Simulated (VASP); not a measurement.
# DyN (Fm-3m) in VASP: a series of runs

The runs below take DyN through single point, with PBEsol+U.

Program: VASP 6.6.1. These are calculated values, not measurements. Logs are shortened: lines on timing, memory, paths and dates and some standing lists are left out, and cuts for length are marked.

### 1 The cell of the first run

It takes space group Fm-3m (No. 225, cubic). Conventional cell: a = 4.937 Å, b = 4.937 Å, c = 4.937 Å, α = 90.00°, β = 90.00°, γ = 90.00°. Within 3.3 Å of Dy (site symmetry m-3m) lie 6 N at 2.47 Å. Within 3.3 Å of N (site symmetry m-3m) lie 6 Dy at 2.47 Å.

### 2 Single point, PBEsol+U, collinear spin, ferromagnetic start

Input file INCAR:

```
ALGO = Normal
EDIFF = 1E-6
ENCUT = 600
GGA = PS
GGA_COMPAT = F
ISIF = 2
ISMEAR = 1
ISPIN = 2
LASPH = T
LCHARG = F
LDAU = T
LDAUJ = 0 0
LDAUL = 3 -1
LDAUPRINT = 1
LDAUTYPE = 2
LDAUU = 3 0
LMAXMIX = 6
LORBIT = 11
LREAL = F
LWAVE = F
MAGMOM = 5 0
NBANDS = 24
NELM = 200
PREC = Accurate
SIGMA = 0.05
```

Input file KPOINTS:

```
k-points
0
Gamma
  8 8 8
```

Input file POSCAR:

```
DyN
1.0
    0.0000000000      2.4687421952      2.4687421952
    2.4687421952      0.0000000000      2.4687421952
    2.4687421952      2.4687421952      0.0000000000
Dy N
1 1
Direct
    0.0000000000      0.0000000000      0.0000000000
    0.5000000000      0.5000000000      0.5000000000
```

Potentials or basis: VASP PAW PBE potentials, release 64 (Dy, N).

Started as:

```bash
cat potpaw_PBE.64/Dy/POTCAR potpaw_PBE.64/N/POTCAR > POTCAR
mpirun -np 1 vasp_std > vasp.out
```

OUTCAR:

```text
EDIFF = 1E-6
   ENCUT = 600
   GGA = PS
   ISIF = 2
   ISMEAR = 1
   ISPIN = 2
   LASPH = T
   LORBIT = 11
   LREAL = F
   NELM = 200
   PREC = Accurate

 ion  position               nearest neighbor table
   1  0.000  0.000  0.000-   2 2.47   2 2.47   2 2.47   2 2.47   2 2.47   2 2.47
   2  0.500  0.500  0.500-   1 2.47   1 2.47   1 2.47   1 2.47   1 2.47   1 2.47

  LATTYP: Found a face centered cubic cell.
 ALAT       =     4.9374843904

  Lattice vectors:

 A1 = (   0.0000000000,   2.4687421952,   2.4687421952)
 A2 = (   2.4687421952,   0.0000000000,   2.4687421952)
 A3 = (   2.4687421952,   2.4687421952,   0.0000000000)

Analysis of symmetry for initial positions (statically):
=====================================================================
 Subroutine PRICEL returns:
 Original cell was already a primitive cell.

 Routine SETGRP: Setting up the symmetry group for a
 face centered cubic supercell.

 Subroutine GETGRP returns: Found 48 space group operations
 (whereof 48 operations were pure point group operations)
 out of a pool of 48 trial point group operations.

The static configuration has the point symmetry O_h .

Analysis of symmetry for dynamics (positions and initial velocities):
=====================================================================
 Subroutine PRICEL returns:
 Original cell was already a primitive cell.

 Routine SETGRP: Setting up the symmetry group for a
 face centered cubic supercell.

 Subroutine GETGRP returns: Found 48 space group operations
 (whereof 48 operations were pure point group operations)
 out of a pool of 48 trial point group operations.

The dynamic configuration has the point symmetry O_h .

Analysis of structural, dynamic, and magnetic symmetry:
=====================================================================
 Subroutine PRICEL returns:
 Original cell was already a primitive cell.

 Routine SETGRP: Setting up the symmetry group for a
 face centered cubic supercell.

 Subroutine GETGRP returns: Found 48 space group operations
 (whereof 48 operations were pure point group operations)
 out of a pool of 48 trial point group operations.

The overall configuration has the point symmetry O_h .

 Subroutine INISYM returns: Found 48 space group operations
 (whereof 48 operations are pure point group operations),
 and found     1 'primitive' translations

----------------------------------------------------------------------------------------

                                     Primitive cell

  volume of cell :      30.0924

  direct lattice vectors                    reciprocal lattice vectors
     0.000000000  2.468742195  2.468742195    -0.202532286  0.202532286  0.202532286
     2.468742195  0.000000000  2.468742195     0.202532286 -0.202532286  0.202532286
     2.468742195  2.468742195  0.000000000     0.202532286  0.202532286 -0.202532286

  length of vectors
     3.491328694  3.491328694  3.491328694     0.350796209  0.350796209  0.350796209

  position of ions in fractional coordinates (direct lattice)
[... 114 lines left out ...]
 spin polarized calculation
 Methfessel and Paxton  Order N= 1 SIGMA  =   0.05
  energy-cutoff  :      600.00
  volume of cell :       30.09
 maximum number of plane-waves:      1018
   NGX = 13   NGY = 13   NGZ = 13

atom =   1  type =  1  l = 3

 onsite density matrix

spin component  1

  0.9993 -0.0000  0.0025 -0.0000  0.0000 -0.0000  0.0000
 -0.0000  0.9945 -0.0000 -0.0000 -0.0000 -0.0000  0.0000
  0.0025 -0.0000  0.9980  0.0000  0.0000 -0.0000 -0.0000
 -0.0000 -0.0000  0.0000  1.0012 -0.0000 -0.0000  0.0000
  0.0000 -0.0000  0.0000 -0.0000  0.9980  0.0000 -0.0025
 -0.0000 -0.0000 -0.0000 -0.0000  0.0000  0.9960 -0.0000
  0.0000  0.0000 -0.0000  0.0000 -0.0025 -0.0000  0.9993

spin component  2

  0.2702  0.0000 -0.3208 -0.0000  0.0000 -0.0000 -0.0000
  0.0000  0.0010  0.0000  0.0000  0.0000  0.0000 -0.0000
 -0.3208  0.0000  0.4359  0.0000 -0.0000  0.0000  0.0000
 -0.0000  0.0000  0.0000  0.0217  0.0000  0.0000 -0.0000
  0.0000  0.0000 -0.0000  0.0000  0.4359 -0.0000  0.3208
 -0.0000  0.0000  0.0000  0.0000 -0.0000  0.6844  0.0000
 -0.0000 -0.0000  0.0000 -0.0000  0.3208  0.0000  0.2702

 occupancies and eigenvectors

  o =  0.0010  v =  0.0000  0.0000  0.0000  0.0000  0.0000  0.0000  0.0000  0.0000  1.0000 -0.0000 -0.0000 -0.0000 -0.0000  0.0000      0.0000  0.0000  0.0000  0.0000  0.0000  0.0000  0.0000  0.0000  0.0000  0.0000  0.0000  0.0000  0.0000  0.0000
  o =  0.0217  v =  0.0000  0.0000  0.0000  0.0000  0.0000  0.0000  0.0000  0.0000  0.0000  0.0000 -0.0007  0.6124 -0.0000 -0.7906      0.0000  0.0000  0.0000  0.0000  0.0000  0.0000  0.0000  0.0000  0.0000  0.0000  0.0000  0.0000  0.0000  0.0000
  o =  0.0217  v =  0.0000  0.0000  0.0000  0.0000  0.0000  0.0000  0.0000 -0.7906  0.0000 -0.6124 -0.0000  0.0000 -0.0000 -0.0000      0.0000  0.0000  0.0000  0.0000  0.0000  0.0000  0.0000  0.0000  0.0000  0.0000  0.0000  0.0000  0.0000  0.0000
  o =  0.0217  v =  0.0000  0.0000  0.0000  0.0000  0.0000  0.0000  0.0000  0.0000 -0.0000  0.0000 -1.0000 -0.0005  0.0000  0.0006      0.0000  0.0000  0.0000  0.0000  0.0000  0.0000  0.0000  0.0000  0.0000  0.0000  0.0000  0.0000  0.0000  0.0000
  o =  0.6844  v =  0.0000  0.0000  0.0000  0.0000  0.0000  0.0000  0.0000  0.0000 -0.0000  0.0000 -0.0000  0.0001 -1.0000  0.0001      0.0000  0.0000  0.0000  0.0000  0.0000  0.0000  0.0000  0.0000  0.0000  0.0000  0.0000  0.0000  0.0000  0.0000
  o =  0.6844  v =  0.0000  0.0000  0.0000  0.0000  0.0000  0.0000  0.0000 -0.6124  0.0000  0.7906  0.0000 -0.0000  0.0000  0.0000      0.0000  0.0000  0.0000  0.0000  0.0000  0.0000  0.0000  0.0000  0.0000  0.0000  0.0000  0.0000  0.0000  0.0000
  o =  0.6844  v =  0.0000  0.0000  0.0000  0.0000  0.0000  0.0000  0.0000  0.0000 -0.0000 -0.0000 -0.0000 -0.7906 -0.0001 -0.6124      0.0000  0.0000  0.0000  0.0000  0.0000  0.0000  0.0000  0.0000  0.0000  0.0000  0.0000  0.0000  0.0000  0.0000
  o =  0.9945  v =  0.0000 -1.0000 -0.0000 -0.0000 -0.0000 -0.0000  0.0000  0.0000  0.0000  0.0000  0.0000  0.0000  0.0000  0.0000      0.0000  0.0000  0.0000  0.0000  0.0000  0.0000  0.0000  0.0000  0.0000  0.0000  0.0000  0.0000  0.0000  0.0000
  o =  0.9960  v =  0.0000 -0.0000 -0.0000  0.0000 -0.0003  1.0000 -0.0002  0.0000  0.0000  0.0000  0.0000  0.0000  0.0000  0.0000      0.0000  0.0000  0.0000  0.0000  0.0000  0.0000  0.0000  0.0000  0.0000  0.0000  0.0000  0.0000  0.0000  0.0000
  o =  0.9960  v = -0.6124 -0.0000  0.7906 -0.0000  0.0035  0.0000  0.0027  0.0000  0.0000  0.0000  0.0000  0.0000  0.0000  0.0000      0.0000  0.0000  0.0000  0.0000  0.0000  0.0000  0.0000  0.0000  0.0000  0.0000  0.0000  0.0000  0.0000  0.0000
  o =  0.9960  v = -0.0027 -0.0000  0.0035  0.0000 -0.7906 -0.0004 -0.6124  0.0000  0.0000  0.0000  0.0000  0.0000  0.0000  0.0000      0.0000  0.0000  0.0000  0.0000  0.0000  0.0000  0.0000  0.0000  0.0000  0.0000  0.0000  0.0000  0.0000  0.0000
  o =  1.0012  v =  0.7906 -0.0000  0.6124 -0.0000 -0.0000 -0.0000  0.0000  0.0000  0.0000  0.0000  0.0000  0.0000  0.0000  0.0000      0.0000  0.0000  0.0000  0.0000  0.0000  0.0000  0.0000  0.0000  0.0000  0.0000  0.0000  0.0000  0.0000  0.0000
  o =  1.0012  v =  0.0000 -0.0000  0.0000  0.0003  0.6124 -0.0000 -0.7906  0.0000  0.0000  0.0000  0.0000  0.0000  0.0000  0.0000      0.0000  0.0000  0.0000  0.0000  0.0000  0.0000  0.0000  0.0000  0.0000  0.0000  0.0000  0.0000  0.0000  0.0000
  o =  1.0012  v = -0.0000  0.0000 -0.0000 -1.0000  0.0002  0.0000 -0.0002  0.0000  0.0000  0.0000  0.0000  0.0000  0.0000  0.0000      0.0000  0.0000  0.0000  0.0000  0.0000  0.0000  0.0000  0.0000  0.0000  0.0000  0.0000  0.0000  0.0000  0.0000

 number of electron      24.9999999 magnetization       4.9877807

 Free energy of the ion-electron system (eV)
  ---------------------------------------------------
  ext. energy  EPLUGINS =         0.00000000
  ---------------------------------------------------
  free energy    TOTEN  =       -18.86958388 eV

  energy without entropy =      -18.86866427  energy(sigma->0) =      -18.86927735

 E-fermi :   3.2907     XC(G=0): -11.9777

 val. band max:        3.2868773671   @ k =   0.5000   0.3750   0.0000
 cond. band min:       3.2929698041   @ k =   0.1250   0.1250   0.0000
 fundamental gap:      0.0060924370
 Fermi energy:         3.2906661259

 spin component 1

 k-point     1 :       0.0000    0.0000    0.0000
  band No.  band energies     occupation
      1     -42.8538      1.00000
      2     -18.1755      1.00000
      3     -18.1755      1.00000
      4     -18.1755      1.00000
      5      -9.7415      1.00000
      6      -1.6758      1.00000
[... 1289 lines left out ...]
     23      18.9330      0.00000
     24      18.9391      0.00000

 [... further k-points ...]

------------------------ aborting loop because EDIFF is reached ----------------------------------------

  FORCE on cell =-STRESS in cart. coord.  units (eV):
  Direction    XX          YY          ZZ          XY          YZ          ZX
  --------------------------------------------------------------------------------------
  -------------------------------------------------------------------------------------
  Total       -1.5787737     -1.5787737     -1.5787737      0.0000000      0.0000000     -0.0000000
  in kB      -84.0568793    -84.0568793    -84.0568793      0.0000000      0.0000000     -0.0000000
  external PRESSURE =     -84.0568793 kB  Pullay stress =       0.0000000 kB

 VOLUME and BASIS-vectors are now :
 -----------------------------------------------------------------------------
  energy-cutoff  :      600.00
  volume of cell :       30.09
      direct lattice vectors                 reciprocal lattice vectors
     0.000000000  2.468742195  2.468742195    -0.202532286  0.202532286  0.202532286
     2.468742195  0.000000000  2.468742195     0.202532286 -0.202532286  0.202532286
     2.468742195  2.468742195  0.000000000     0.202532286  0.202532286 -0.202532286

 POSITION                                       TOTAL-FORCE (eV/Angst)
 -----------------------------------------------------------------------------------
      0.00000      0.00000      0.00000         0.000000      0.000000     -0.000000
      2.46874      2.46874      2.46874         0.000000     -0.000000      0.000000
 -----------------------------------------------------------------------------------
    total drift:                               -0.000000      0.000000      0.000000

  FREE ENERGIE OF THE ION-ELECTRON SYSTEM (eV)
  ---------------------------------------------------
  free  energy   TOTEN  =       -18.8695838835 eV

  energy  without entropy=      -18.8686642742  energy(sigma->0) =      -18.86927735

 total charge

# of ion       s       p       d       f       tot
--------------------------------------------------
    1        2.100   5.900   0.621   9.095  17.715
    2        1.239   2.360   0.000   0.000   3.599
--------------------------------------------------
tot          3.339   8.259   0.621   9.095  21.314

 magnetization (x)

# of ion       s       p       d       f       tot
--------------------------------------------------
    1        0.004  -0.047   0.034   4.864   4.855
    2       -0.002   0.029   0.000   0.000   0.027
--------------------------------------------------
tot          0.002  -0.018   0.034   4.864   4.883
```

It took 2.9 min on 1 thread of Intel Xeon 8481C, shared host; peak memory 0.22 GiB.

What came out:

- Free energy: -18.8696 eV
- Pressure: -8.4 GPa
- Band gap on the k mesh: zero (filled and empty bands overlap)
- Net moment: 4.99 μB per cell
- Site moments: Dy +4.86; N +0.03 μB
- Valence electrons inside the program's atomic spheres: Dy 17.71; N 3.60

Levels at points of the mesh, in eV from the Fermi level:
Spin up:
| k point | band 11 | band 12 | band 13 | band 14 | band 15 | band 16 | band 17 | band 18 | band 19 | band 20 |
| --- | --- | --- | --- | --- | --- | --- | --- | --- | --- | --- |
| (0.00, 0.00, 0.00) | -4.04 | -4.04 | 0.16 | 0.16 | 0.16 | 3.10 | 3.10 | 3.10 | 3.46 | 5.16 |
| (0.50, 0.00, 0.00) | -4.15 | -4.15 | -4.03 | -2.37 | -2.37 | 5.61 | 6.52 | 6.52 | 6.77 | 10.48 |
| (0.50, 0.50, 0.00) | -4.17 | -4.15 | -1.52 | -0.27 | -0.27 | 0.05 | 7.05 | 7.08 | 8.31 | 8.31 |
Spin down:
| k point | band 6 | band 7 | band 8 | band 9 | band 10 | band 11 | band 12 | band 13 | band 14 | band 15 |
| --- | --- | --- | --- | --- | --- | --- | --- | --- | --- | --- |
| (0.00, 0.00, 0.00) | -0.44 | -0.44 | -0.44 | 0.00 | 0.00 | 0.00 | 2.46 | 3.12 | 3.12 | 3.12 |
| (0.50, 0.00, 0.00) | -4.12 | -2.20 | -2.20 | -0.18 | -0.18 | 0.01 | 2.31 | 2.51 | 2.51 | 2.79 |
| (0.50, 0.50, 0.00) | -1.21 | -0.93 | -0.93 | -0.17 | 0.37 | 0.42 | 0.42 | 2.42 | 2.75 | 2.75 |

Eigenvalues of the final occupation matrices:
| site | spin | trace | eigenvalues |
| --- | --- | --- | --- |
| site 1 f | 1 | 6.99 | 0.99 1.00 1.00 1.00 1.00 1.00 1.00 |
| site 1 f | 2 | 2.12 | 0.00 0.02 0.02 0.02 0.68 0.68 0.68 |

Caveat: the magnetic or orbital state may not be the lowest; the cell stands under tension; the PAW data sets were made with another functional, which shifts forces and pressure a little; spin-orbit coupling is left out, which moves the levels of the heavy elements.

(Part 1 of 2 ends here.)
